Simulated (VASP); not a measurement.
# LiMg2 (Cmcm) in VASP: notebook, part 2 of 2

VASP 6.6.1. Earlier steps stand in the parts before.

### 3 Single point, r2SCAN

Contents of POSCAR:

```
LiMg2
1.0
    5.2296005275     -2.4415026330      0.0000000000
    5.2296005275      2.4415026330      0.0000000000
    0.0000000000      0.0000000000      4.8747913196
Li Mg
2 4
Direct
    0.7505112977      0.2494887023      0.7500000000
    0.2494887023      0.7505112977      0.2500000000
    0.4096448837      0.9084470299      0.7500000000
    0.0915529701      0.5903551163      0.7500000000
    0.9084470299      0.4096448837      0.2500000000
    0.5903551163      0.0915529701      0.2500000000
```

Contents of INCAR.step1:

```
ALGO = Normal
EDIFF = 1E-4
ENCUT = 520
GGA = PE
ISMEAR = 0
LASPH = T
LCHARG = F
LREAL = F
LWAVE = T
NBANDS = 16
NELM = 100
PREC = Accurate
SIGMA = 0.1
```

Contents of INCAR.step2:

```
ALGO = Normal
EDIFF = 1E-6
ENCUT = 520
ISIF = 2
ISMEAR = 0
ISTART = 1
LASPH = T
LCHARG = F
LMIXTAU = T
LREAL = F
LWAVE = F
METAGGA = R2SCAN
NBANDS = 16
NELM = 100
PREC = Accurate
SIGMA = 0.1
```

Contents of KPOINTS:

```
k-points
0
Gamma
  8 8 8
```

Potentials or basis: VASP PAW PBE potentials, release 64 (Li_sv, Mg).

The run is started by

```sh
cat potpaw_PBE.64/Li_sv/POTCAR potpaw_PBE.64/Mg/POTCAR > POTCAR
cp INCAR.step1 INCAR
mpirun -np 1 vasp_std > vasp.out
cp INCAR.step2 INCAR
mpirun -np 1 vasp_std > vasp.out
```

OUTCAR:

```text
EDIFF = 1E-6
   ENCUT = 520
   ISIF = 2
   ISMEAR = 0
   ISTART = 1
   LASPH = T
   LREAL = F
   METAGGA = R2SCAN
   NELM = 100
   PREC = Accurate

 ion  position               nearest neighbor table
   1  0.751  0.249  0.750-   5 2.95   6 2.95   5 2.95   6 2.95   3 2.95   4 2.95   4 2.95   3 2.95

   2  0.249  0.751  0.250-   3 2.95   4 2.95   3 2.95   4 2.95   5 2.95   6 2.95   5 2.95   6 2.95

   3  0.410  0.908  0.750-   2 2.95   2 2.95   1 2.95   1 2.95   6 3.09   6 3.09   4 3.10   4 3.10
                             4 3.33   5 3.45   5 3.45   5 3.45   5 3.45
   4  0.092  0.590  0.750-   2 2.95   2 2.95   1 2.95   1 2.95   5 3.09   5 3.09   3 3.10   3 3.10
                             3 3.33   6 3.45   6 3.45   6 3.45   6 3.45
   5  0.908  0.410  0.250-   1 2.95   1 2.95   2 2.95   2 2.95   4 3.09   4 3.09   6 3.10   6 3.10
                             6 3.33   3 3.45   3 3.45   3 3.45   3 3.45
   6  0.590  0.092  0.250-   1 2.95   1 2.95   2 2.95   2 2.95   3 3.09   3 3.09   5 3.10   5 3.10
                             5 3.33   4 3.45   4 3.45   4 3.45   4 3.45

  LATTYP: Found a base centered orthorhombic cell.
 ALAT       =     4.8830052660
 B/A-ratio  =     2.1419598148
 C/A-ratio  =     0.9983178502

  Lattice vectors:

 A1 = (  -5.2296005275,  -2.4415026330,   0.0000000000)
 A2 = (   5.2296005275,  -2.4415026330,   0.0000000000)
 A3 = (   0.0000000000,   0.0000000000,   4.8747913196)

Analysis of symmetry for initial positions (statically):
=====================================================================
 Subroutine PRICEL returns:
 Original cell was already a primitive cell.

 Routine SETGRP: Setting up the symmetry group for a
 base centered orthorhombic supercell.

 Subroutine GETGRP returns: Found  8 space group operations
 (whereof  4 operations were pure point group operations)
 out of a pool of  8 trial point group operations.

The static configuration has the point symmetry C_2h.
 The point group associated with its full space group is D_2h.

Analysis of symmetry for dynamics (positions and initial velocities):
=====================================================================
[... 148 lines left out ...]
   LEPSILON=     F    determine dielectric tensor
   LRPA    =     F    only Hartree local field effects (RPA)
 non-spin polarized calculation
 Gauss-broadening in eV      SIGMA  =   0.10
  energy-cutoff  :      520.00
  volume of cell :      124.48
 maximum number of plane-waves:      3378
 NGX is ok and might be reduce to    48
   NGX = 21   NGY = 21   NGZ = 19

 number of electron      14.0000002 magnetization

 Free energy of the ion-electron system (eV)
  ---------------------------------------------------
  ext. energy  EPLUGINS =         0.00000000
  ---------------------------------------------------
  free energy    TOTEN  =       -21.73395913 eV

  energy without entropy =      -21.72485069  energy(sigma->0) =      -21.72940491

 E-fermi :   2.1475     XC(G=0):  -8.7812

 val. band max:        2.1422314452   @ k =   0.5000   0.3750   0.1250
 cond. band min:       2.1540839730   @ k =   0.3750   0.3750   0.3750
 fundamental gap:      0.0118525278
 Fermi energy:         2.1475313714

 k-point     1 :       0.0000    0.0000    0.0000
  band No.  band energies     occupation
      1     -45.5715      2.00000
      2     -45.5679      2.00000
      3      -4.4173      2.00000
      4       0.9018      2.00000
      5       1.1962      2.00000
      6       1.3411      2.00000
[... 433 lines left out ...]
      3      -3.8444      2.00000
      4      -0.1466      2.00000
      5       0.3373      2.00000
      6       0.7394      2.00000
[... 8 lines left out ...]
     15       7.8894      0.00000
     16       7.9217      0.00000

 [... further k-points ...]

------------------------ aborting loop because EDIFF is reached ----------------------------------------

  FORCE on cell =-STRESS in cart. coord.  units (eV):
  Direction    XX          YY          ZZ          XY          YZ          ZX
  --------------------------------------------------------------------------------------
  -------------------------------------------------------------------------------------
  Total       -0.2325789     -0.2572679     -0.2328275      0.0000000      0.0000000      0.0000000
  in kB       -2.9934307     -3.3111929     -2.9966297      0.0000000      0.0000000      0.0000000
  external PRESSURE =      -3.1004178 kB  Pullay stress =       0.0000000 kB

 VOLUME and BASIS-vectors are now :
 -----------------------------------------------------------------------------
  energy-cutoff  :      520.00
  volume of cell :      124.48
      direct lattice vectors                 reciprocal lattice vectors
     5.229600527 -2.441502633  0.000000000     0.095609597 -0.204791915  0.000000000
     5.229600527  2.441502633  0.000000000     0.095609597  0.204791915  0.000000000
     0.000000000  0.000000000  4.874791320     0.000000000  0.000000000  0.205136986

 POSITION                                       TOTAL-FORCE (eV/Angst)
 -----------------------------------------------------------------------------------
      5.22960     -1.22325      3.65609         0.000000     -0.051305      0.000000
      5.22960      1.22325      1.21870         0.000000      0.051305     -0.000000
      6.89309      1.21783      3.65609         0.002377      0.002072     -0.000000
      3.56611      1.21783      3.65609        -0.002377      0.002072     -0.000000
      6.89309     -1.21783      1.21870         0.002377     -0.002072     -0.000000
      3.56611     -1.21783      1.21870        -0.002377     -0.002072     -0.000000
 -----------------------------------------------------------------------------------
    total drift:                                0.000000      0.000000     -0.000000

  FREE ENERGIE OF THE ION-ELECTRON SYSTEM (eV)
  ---------------------------------------------------
  free  energy   TOTEN  =       -21.7339591318 eV

  energy  without entropy=      -21.7248506874  energy(sigma->0) =      -21.72940491
```

OUTCAR.step1:

```text
EDIFF = 1E-4
   ENCUT = 520
   GGA = PE
   ISMEAR = 0
[... 704 lines left out ...]
      6.89309      1.21783      3.65609        -0.012737      0.002332      0.000000
      3.56611      1.21783      3.65609         0.012737      0.002332      0.000000
      6.89309     -1.21783      1.21870        -0.012737     -0.002332     -0.000000
      3.56611     -1.21783      1.21870         0.012737     -0.002332     -0.000000
 -----------------------------------------------------------------------------------
    total drift:                                0.000000      0.000000     -0.000000

  FREE ENERGIE OF THE ION-ELECTRON SYSTEM (eV)
  ---------------------------------------------------
  free  energy   TOTEN  =       -10.1992849632 eV

  energy  without entropy=      -10.1897430378  energy(sigma->0) =      -10.19451400
```

Wall time 9.1 min (1 thread of Intel Xeon Platinum 8488C (Sapphire Rapids), shared host); peak memory 0.42 GiB.

Results:

```
Free energy            : -21.7340 eV
Largest force          : 0.051 eV/Å
Band gap on the k mesh : none (metal or under the smearing width)
```

Forces in eV/Å, atoms in the order of the input:
```
Li   0.000 -0.051  0.000
Li   0.000  0.051  0.000
Mg   0.002  0.002  0.000
Mg  -0.002  0.002  0.000
Mg   0.002 -0.002  0.000
Mg  -0.002 -0.002  0.000
```

Levels at points of the mesh, in eV from the Fermi level:
| k point | band 5 | band 6 | band 7 | band 8 | band 9 | band 10 |
| --- | --- | --- | --- | --- | --- | --- |
| (0.00, 0.00, 0.00) | -0.95 | -0.81 | 0.33 | 0.46 | 0.49 | 1.15 |
| (0.50, 0.00, 0.00) | -1.85 | -1.85 | 0.97 | 0.97 | 1.90 | 1.91 |
| (0.50, 0.50, 0.00) | -0.97 | 0.35 | 0.43 | 0.50 | 1.17 | 2.15 |
| (0.00, 0.00, 0.50) | 0.27 | 0.27 | 0.29 | 0.29 | 1.88 | 1.88 |
| (0.50, 0.00, 0.50) | -2.82 | -2.82 | -1.01 | -1.01 | 0.76 | 0.76 |
| (0.50, 0.50, 0.50) | -3.09 | -3.09 | 0.61 | 0.61 | 1.99 | 1.99 |

Caveat: the cutoff is under 1.25 times the usual one of these potentials, so pressure, stress and relaxed cells hold a basis-set (Pulay) error; the PAW data sets were made with another functional, which shifts forces and pressure a little.
